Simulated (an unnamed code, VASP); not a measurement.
## AlAs in two plane-wave programs

One calculation is typed for both programs; each brings its own data sets. How far apart do they land? Of the first pair: The structure shown is the end of the unnamed-code relaxation below.

Method: plane waves, with VASP 6.6.1 beside it; LDA, in the unnamed code.

### 1. Starting point

It takes space group I-4m2 (No. 119, tetragonal). Conventional cell: a = 4.139 Å, b = 4.139 Å, c = 5.388 Å, α = 90.00°, β = 90.00°, γ = 90.00°. Nearest to Al lie 4 As at 2.47 Å. As has 4 Al at 2.47 Å nearest. Farther neighbours are not listed.

### 2. The unnamed code: relaxation, LDA

The unnamed code runs on its PAW soft_1 files.

This run makes the geometry at which the two programs are then compared.

input.yaml

```yaml
crystal:
  lattice:
    - [0.0, 2.927014182, 2.7254874981]
    - [2.927014182, 0.0, 2.7254874981]
    - [2.927014182, 2.927014182, 0.0]
  atoms:
    - { symbol: Al, position: [0.0, 0.0, 0.0] }
    - { symbol: As, position: [0.75, 0.75, 0.75] }
  conventional_axes: [[-1, 1, 1], [1, -1, 1], [1, 1, -1]]
kpoints:
  mp_grid: { grid: [12, 12, 12] }
hamiltonian:
  xc: lda
  pseudopotentials: { kind: paw, paw: { folder: soft_1 }, xc_functional: pbe }
scf:
  occupations: { method: gaussian, width: 0.02 }
output:
  forces: true
  stress: true
  eigenvalues: true
relax:
  adjacent_minimum: "off"
  f_tol: 0.001
  max_steps: 60
  cell: { stress_tol: 0.01, fix: [a, b, gamma] }
```

Run with:

```
$ dft run input.yaml --threads 4 --pin off --max-ram 10240MiB --backend cpu --events-out ev --progress --plain --runs-dir out
```

Numbers of over 12 decimals in the logs are rounded to 6 here.

The program printed:

```text
Engine: dft, x86_64-unknown-linux-gnu
Pseudopotentials: kind: paw
Pseudopotential: Al, paw, valence charge 3, recommended cutoff 420 eV (normal), soft_1/Al.paw
Pseudopotential: As, paw, valence charge 15, recommended cutoff 420 eV (normal), soft_1/As.paw
Functional definition: SPW92
  exchange = slater_x
  correlation = pw_c
Crystal: 2 atoms, lattice volume = 46.701 Å³
Basis set: ecut = 420 eV, 925 PW (Γ)
Bands: 13, of which v1, the nominal top of the filled ones, is band 9 counted from 1 (8 counted from 0)
Symmetry: 8 space group operations
Space group: I-4m2 (ITA 119), of the structure as read, at distance tolerance 3.6e-5 Å
k-points: 163 of 1728 (time reversal used)
Non-local potential: Al, projectors of the file, l = 0: 2, l = 1: 2, l = 2: 1
Non-local potential: As, projectors of the file, l = 0: 2, l = 1: 2, l = 2: 3, l = 3: 1
PAW form: soft (Blöchl's): semilocal exchange-correlation on the pseudo side does not see the compensation charge
PAW frozen core: Al, regenerated for the run's functional, and the local potential with it (the file was generated under x = pbe(κ = 0.804, μ = 0.219515), c = pbe(β = 0.066725))
PAW frozen core: As, regenerated for the run's functional, and the local potential with it (the file was generated under x = pbe(κ = 0.804, μ = 0.219515), c = pbe(β = 0.066725))
PAW one-centre angular grid: Al, 110 points (default); XC on 64 Gauss nodes
PAW one-centre angular grid: As, 590 points (default); XC on 64 Gauss nodes
Initial density: superposition of atomic densities (chi_scale 0.1, normalization cell, long waves kept (reshape's long-wave potential 0.00 eV rms))
Initial wavefunctions: pseudopotential atomic-orbital guess
Functional: x = slater, c = lda
SCF iter   1: F=—  HF=-5287.691929 eV  |F-HF|=—  |Δ(HF+E_count)|=         —  Δρ=3.58e-2  dr2=7.34e-1  ethr=3.10e-3  ⟨swp⟩=6.1  Hψ=13252  notcnv=0
preconditioner: auto → none  [insulator: Δε(μ)=1.552 eV  Ē_g=9.944 eV  σ=0.020 eV  W_gap=1.00  n_scr=14 (ndim 8)  ℏωp=15.4 eV  f_vac=0.000  D(μ)=0.00/eV (n_scr^D=0)  ε∞_Penn≈3.4]
SCF iter   2: F=—  HF=-5287.475554 eV  |F-HF|=—  |Δ(HF+E_count)|=   2.16e-1  Δρ=1.52e-2  dr2=8.09e-2  ethr=3.10e-3  ⟨swp⟩=2.1  Hψ=4208  notcnv=0
SCF iter   3: F=—  HF=-5287.452412 eV  |F-HF|=—  |Δ(HF+E_count)|=   2.31e-2  Δρ=4.33e-3  dr2=9.15e-3  ethr=4.50e-4  ⟨swp⟩=2.7  Hψ=4177  notcnv=0
SCF iter   4: F=—  HF=-5287.448895 eV  |F-HF|=—  |Δ(HF+E_count)|=   3.52e-3  Δρ=8.53e-4  dr2=1.94e-4  ethr=5.08e-5  ⟨swp⟩=2.3  Hψ=4151  notcnv=0
SCF iter   5: F=—  HF=-5287.448857 eV  |F-HF|=—  |Δ(HF+E_count)|=   3.80e-5  Δρ=1.73e-4  dr2=5.44e-6  ethr=1.08e-6  ⟨swp⟩=2.0  Hψ=3035  notcnv=0
SCF iter   6: F=—  HF=-5287.448858 eV  |F-HF|=—  |Δ(HF+E_count)|=   7.46e-7  Δρ=2.01e-5  dr2=6.81e-8  ethr=5.56e-10  ⟨swp⟩=3.4  Hψ=8512  notcnv=0
SCF iter   7: F=-5287.448858 eV  HF=-5287.448858 eV  |F-HF|=4.64e-10  |Δ(HF+E_count)|=   2.06e-8  Δρ=9.37e-7  dr2=2.83e-10  ethr=3.78e-10  ⟨swp⟩=5.0  Hψ=9591  notcnv=0
SCF 1 converged in 7 iterations: F = -5287.448858 eV  dr2 = 2.83e-10
  greatest PAW one-centre occupation: 0.999 electrons in one spin orbital (limit 2), on the As atom at site 1 (counted from 0), in its partial waves of l = 2
relax step   1: F+E_penalty+E_count = -5287.44885765 eV  Δ(F+E_penalty+E_count) = +0.000e0 eV  max|allowed force component| = 4.987e-17 eV/Å  Δτ_max = 0.0000 Å  P = -3.288 GPa  Ω = 46.701 Å³  fix = [a, b, gamma]  reactions: a -4.445, b -4.445 GPa  (7 SCF iters, dr2 threshold 1.00e-7 eV, accepted)
[...]
relax step   2: F+E_penalty+E_count = -5287.45048341 eV  Δ(F+E_penalty+E_count) = -1.626e-3 eV  max|allowed force component| = 2.087e-17 eV/Å  Δτ_max = 0.0000 Å  P = -2.748 GPa  Ω = 46.271 Å³  energy of the carried Pulay correction = +5.145e-5 eV  fix = [a, b, gamma]  reactions: a -4.023, b -4.023 GPa  (4 SCF iters, dr2 threshold 2.00e-7 eV, accepted)
[...]
relax step   3: F+E_penalty+E_count = -5287.45056454 eV  Δ(F+E_penalty+E_count) = -8.113e-5 eV  max|allowed force component| = 1.382e-17 eV/Å  Δτ_max = 0.0000 Å  P = -2.607 GPa  Ω = 46.161 Å³  energy of the carried Pulay correction = +6.467e-5 eV  fix = [a, b, gamma]  reactions: a -3.910, b -3.910 GPa  (4 SCF iters, dr2 threshold 9.82e-8 eV, accepted)
[...]
relax step   4: F+E_penalty+E_count = -5287.45050679 eV  Δ(F+E_penalty+E_count) = +5.774e-5 eV  max|allowed force component| = 4.169e-17 eV/Å  Δτ_max = 0.0000 Å  P = -2.608 GPa  Ω = 46.161 Å³  fix = [a, b, gamma]  reactions: a -3.911, b -3.911 GPa  stress off target by 3.00e-3 GPa on what of the cell is left free  SCF on the basis re-selected at this cell (its energy is not comparable with the rows above)  (5 SCF iters)
basis re-selected at this cell: Δ(F+E_penalty+E_count) = +5.774e-5 eV, ΔP = -0.002 GPa vs the last step (what re-selecting the basis moved, of the pressure what is left beyond the Pulay correction that the steps carried, after the strain that the cell walked since its last selection, with what the two solves' SCF thresholds leave and, on support functions, any second-order correction that the steps lacked; it is no m [...]
SCF converged after 5 iterations
Free energy (F): -5287.450507 eV
Harris-Foulkes:  -5287.450507 eV  (|F-HF|=0.00e0)
Internal energy: -5287.450507 eV  (E = F + TS)
E sigma→0 (E₀):  -5287.450507 eV
Fermi energy:    6.378913 eV
--- Per-component energies (eV) ---
  E_band       = -280.105524
  E_kinetic    = 120.716084
  E_local      = -2399.555632  (includes V_loc(G=0)·N_el)
  E_nonlocal   = -379.051646
  E_hartree    = 1301.670501
  E_xc         = -107.449495
  E_vxc        = -103.298814  (∫ρ·V_xc dr)
  E_paw        = -2377.566916  (= ΣΔE_a)
  E_vpaw       = -122.256526  (= ΣTr[D̂ρ^β])
  E_aug_tail   = -0.000010  (compensation charges beyond the density's cutoff)
  E_ewald      = -1448.344339
  E_core_change = 2.130946  (= ΣΔE_core)
  E_smearing   = -0.000000  (= −TS)
  E_closure    = 0.000000  (closes the sum)
  Σ components = -5287.450507   (vs F -5287.450507, Δ=0.00e0)
--- Forces (eV/Å), atoms counted from 1 ---
  atom   1  Al     0.00000000    -0.00000000     0.00000000
  atom   2  As     0.00000000    -0.00000000    -0.00000000
  max |Σ_I F_I| component: 8.32e-17 eV/Å
--- Stress (GPa, compression-positive) ---
       -3.910970      -0.000000       0.000000
       -0.000000      -3.910970       0.000000
        0.000000       0.000000      -0.002996
  P = ⅓ Tr σ = -2.6083 GPa (-26.083 kbar)
--- Band table (eV; the first three rows and the last of 163) ---
  k-point 0: bands = [... 5 lower, -6.1239, 5.5707, 5.5707, 5.9195, 7.3485, 9.8550, 9.9962, 9.9962]
  k-point 1: bands = [... 5 lower, -6.0572, 4.8491, 5.4785, 5.7621, 7.9349, 9.8790, 10.1202, 10.1816]
  k-point 2: bands = [... 5 lower, -5.8633, 3.5608, 5.2541, 5.6063, 8.2486, 10.2305, 10.3432, 10.8278]
  k-point 162: bands = [... 5 lower, -4.0828, 0.6695, 3.2105, 3.2105, 6.8383, 7.3855, 15.6330, 15.6330]
--- Relaxed structure (3 steps of the walk, 3 accepted, 1 SCFs on fresh bases) ---
  F+E_penalty+E_count = -5287.45050679 eV   max|allowed force component| = 4.169e-17 eV/Å   (the final SCF, on the basis selected at the relaxed cell)
  cell:  # Å, volume = 46.1611 Å³
    - [0, 2.927014182, 2.693995]
    - [2.927014182, 0, 2.693995]
    - [2.927014182, 2.927014182, 0]
  atoms:
    - { symbol: Al, position: [0, 0, 0] }
    - { symbol: As, position: [0.75, 0.75, 0.75] }
```

Wall time 24 s (4 threads of Intel Xeon at 2.50GHz (Skylake/Cascade Lake), shared host); peak memory 0.48 GiB.

### 3. VASP: single point, LDA, cell relaxed in part, pair 1

The same cell, functional (in two slightly different forms), mesh and smearing now go to VASP, with its own data sets.

Lines of VASP's logs that name or quote its potential files are left out.

INCAR

```
SYSTEM = AlAs
PREC = Accurate
ENCUT = 500
EDIFF = 1E-06
NELM = 120
ISMEAR = 0
SIGMA = 0.02
LREAL = .FALSE.
ALGO = Normal
GGA = PW92
NBANDS = 10
LORBIT = 11
LWAVE = .FALSE.
LCHARG = .FALSE.
ISIF = 2
LASPH = .TRUE.
GGA_COMPAT = .FALSE.
EFERMI = MIDGAP
KPAR = 2
```

POSCAR

```
AlAs
1.0
    0.0000000000      2.9270141820      2.6939945323
    2.9270141820      0.0000000000      2.6939945323
    2.9270141820      2.9270141820      0.0000000000
Al As
1 1
Direct
    0.0000000000      0.0000000000      0.0000000000
    0.7500000000      0.7500000000      0.7500000000
```

KPOINTS

```
Automatic mesh
0
Gamma
12 12 12
0 0 0
```

PAW data sets: Al and As (LDA family, release 64).

Run with:

```
$ mpirun -np 2 vasp_std
```

The program printed:

```text
[banner, memory and clock lines left out]
running    2 mpi-ranks, on    1 nodes
 distrk:  each k-point on    1 cores,    2 groups
 distr:  one band on    1 cores,    1 groups

 POSCAR found type information on POSCAR AlAs
 POSCAR found :  2 types and       2 ions
|                                                                             |
|               ----> ADVICE to this user running VASP <----                  |
|                                                                             |
|     You enforced a specific xc type in the INCAR file but a different       |
|     [... a line on the potential file left out ...]
|     I HOPE YOU KNOW WHAT YOU ARE DOING!                                     |
|                                                                             |

 LDA part: xc-table for (Slater(with rela. corr.)+PW92), standard interpolation
 POSCAR, INCAR and KPOINTS ok, starting setup
 FFT: planning ... GRIDC
 FFT: planning ... GRID_SOFT
 FFT: planning ... GRID
 WAVECAR not read
 entering main loop
       N       E                     dE             d eps       ncg     rms          rms(c)
DAV:   1     0.125939435240E+02    0.12594E+02   -0.29448E+03  3300   0.581E+02
DAV:   2    -0.985256150268E+01   -0.22447E+02   -0.21639E+02  4300   0.874E+01
DAV:   3    -0.107740248821E+02   -0.92146E+00   -0.92036E+00  4082   0.189E+01
DAV:   4    -0.107801379072E+02   -0.61130E-02   -0.61126E-02  3878   0.181E+00
DAV:   5    -0.107802147752E+02   -0.76868E-04   -0.76868E-04  3950   0.194E-01    0.329E+00
DAV:   6    -0.105255334163E+02    0.25468E+00   -0.44527E-01  3506   0.254E+00    0.185E+00
DAV:   7    -0.104718449291E+02    0.53688E-01   -0.18532E-01  3918   0.174E+00    0.664E-01
DAV:   8    -0.104680978462E+02    0.37471E-02   -0.13676E-02  3500   0.564E-01    0.954E-02
DAV:   9    -0.104680444207E+02    0.53426E-04   -0.83704E-04  3618   0.154E-01    0.445E-02
DAV:  10    -0.104680579104E+02   -0.13490E-04   -0.34031E-05  3684   0.329E-02    0.981E-03
DAV:  11    -0.104680591847E+02   -0.12743E-05   -0.28816E-06  3760   0.963E-03    0.538E-03
DAV:  12    -0.104680588835E+02    0.30123E-06   -0.13243E-06  1840   0.480E-03
   1 F= -.10468059E+02 E0= -.10468059E+02  d E =0.000000E+00
```

From OUTCAR (step 3):

```text
ion  position               nearest neighbor table
   1  0.000  0.000  0.000-   2 2.47   2 2.47   2 2.47   2 2.47
   2  0.750  0.750  0.750-   1 2.47   1 2.47   1 2.47   1 2.47

  LATTYP: Found a body centered tetragonal cell.
 ALAT       =     4.1394231534
 C/A-ratio  =     1.3016279962

 Subroutine GETGRP returns: Found  8 space group operations
 (whereof  8 operations were pure point group operations)

The static configuration has the point symmetry D_2d.

 Found    163 irreducible k-points:

   k-points           NKPTS =    163   k-points in BZ     NKDIM =    163   number of bands    NBANDS=     10

   dimension x,y,z NGX =    30 NGY =   30 NGZ =   30
   dimension x,y,z NGXF=    60 NGYF=   60 NGZF=   60

   ENCUT  =  500.0 eV  36.75 Ry    6.06 a.u.   7.25  7.25  7.55*2*pi/ulx,y,z

   NELECT =       8.0000    total number of electrons

 k-points in reciprocal lattice and weights: Automatic mesh
   0.00000000  0.00000000  0.00000000       0.001
   0.08333333  0.00000000  0.00000000       0.005
   0.16666667  0.00000000  0.00000000       0.005
   0.25000000  0.00000000  0.00000000       0.005
   0.33333333  0.00000000  0.00000000       0.005
   0.41666667  0.00000000  0.00000000       0.005
   0.50000000  0.00000000  0.00000000       0.002
   0.08333333  0.08333333  0.00000000       0.001
   0.16666667  0.08333333  0.00000000       0.005
[...]
-0.33333333  0.16666667  0.50000000       0.002
  -0.25000000  0.25000000  0.50000000       0.001

 average (electrostatic) potential at core
       1 -74.5849       2 -53.1646

 E-fermi :   4.3328

 k-point     1 :       0.0000    0.0000    0.0000
  band No.  band energies     occupation
      1      -8.1502      2.00000
      2       3.5300      2.00000
      3       3.5300      2.00000
      4       3.8798      2.00000
      5       5.3396      0.00000
      6       7.7959      0.00000
      7       7.9380      0.00000
      8       7.9380      0.00000
      9      11.9219      0.00000
    ...

 k-point     2 :       0.0833    0.0000    0.0000
  band No.  band energies     occupation
      1      -8.0831      2.00000
      2       2.8118      2.00000
      3       3.4371      2.00000
      4       3.7218      2.00000
      5       5.9185      0.00000
      6       7.8221      0.00000
      7       8.0626      0.00000
      8       8.1254      0.00000
      9      11.6613      0.00000
    ...

 k-point     3 :       0.1667    0.0000    0.0000
  band No.  band energies     occupation
      1      -7.8881      2.00000
      2       1.5220      2.00000
      3       3.2113      2.00000
      4       3.5646      2.00000
      5       6.2190      0.00000
      6       8.1776      0.00000
      7       8.2870      0.00000
      8       8.7825      0.00000
      9      11.4386      0.00000
    ...

  Total       -1.0476930     -1.0476930      0.0721879      0.0000000     -0.0000000      0.0000000
  in kB      -36.3637155    -36.3637155      2.5055253      0.0000000     -0.0000000      0.0000000
  external PRESSURE =     -23.4073019 kB  Pullay stress =       0.0000000 kB

  energy-cutoff  :      500.00
  volume of cell :       46.16
      direct lattice vectors                 reciprocal lattice vectors
     0.000000000  2.927014182  2.693994532    -0.170822541  0.170822541  0.185598001
     2.927014182  0.000000000  2.693994532     0.170822541 -0.170822541  0.185598001
     2.927014182  2.927014182  0.000000000     0.170822541  0.170822541 -0.185598001

 POSITION                                       TOTAL-FORCE (eV/Angst)
 -----------------------------------------------------------------------------------
      0.00000      0.00000      0.00000        -0.000000     -0.000000      0.000000
      4.39052      4.39052      4.04099         0.000000      0.000000      0.000000
 -----------------------------------------------------------------------------------
    total drift:                                0.000000      0.000000     -0.000000

  FREE ENERGIE OF THE ION-ELECTRON SYSTEM (eV)
  ---------------------------------------------------
  free  energy   TOTEN  =       -10.4680588835 eV

  energy  without entropy=      -10.4680588835  energy(sigma->0) =      -10.46805888

 total charge
# of ion       s       p       d       tot
------------------------------------------
    1        0.411   0.364   0.000   0.776
    2        1.204   1.671   0.023   2.899
--------------------------------------------------
tot          1.616   2.035   0.023   3.675

[... 3 further parts left out ...]
```

The run ends at a pressure of -2.34 GPa.

[end of part 1 of 2]

[Lines on the potential files, build, host, timing and source positions are cut from VASP's logs without a mark.]

[Logs are printed without paths, hosts, clocks, repeated set-up lines and the standing remarks that a program may print on its own settings, such as how far it seeks lower states.]

[Hosts, paths, dates, database ids (printed as entryN), source tags and the programs' standing remarks are cut or masked in the printed files.]

[VASP runs that did not converge can be left out without a line of their own.]
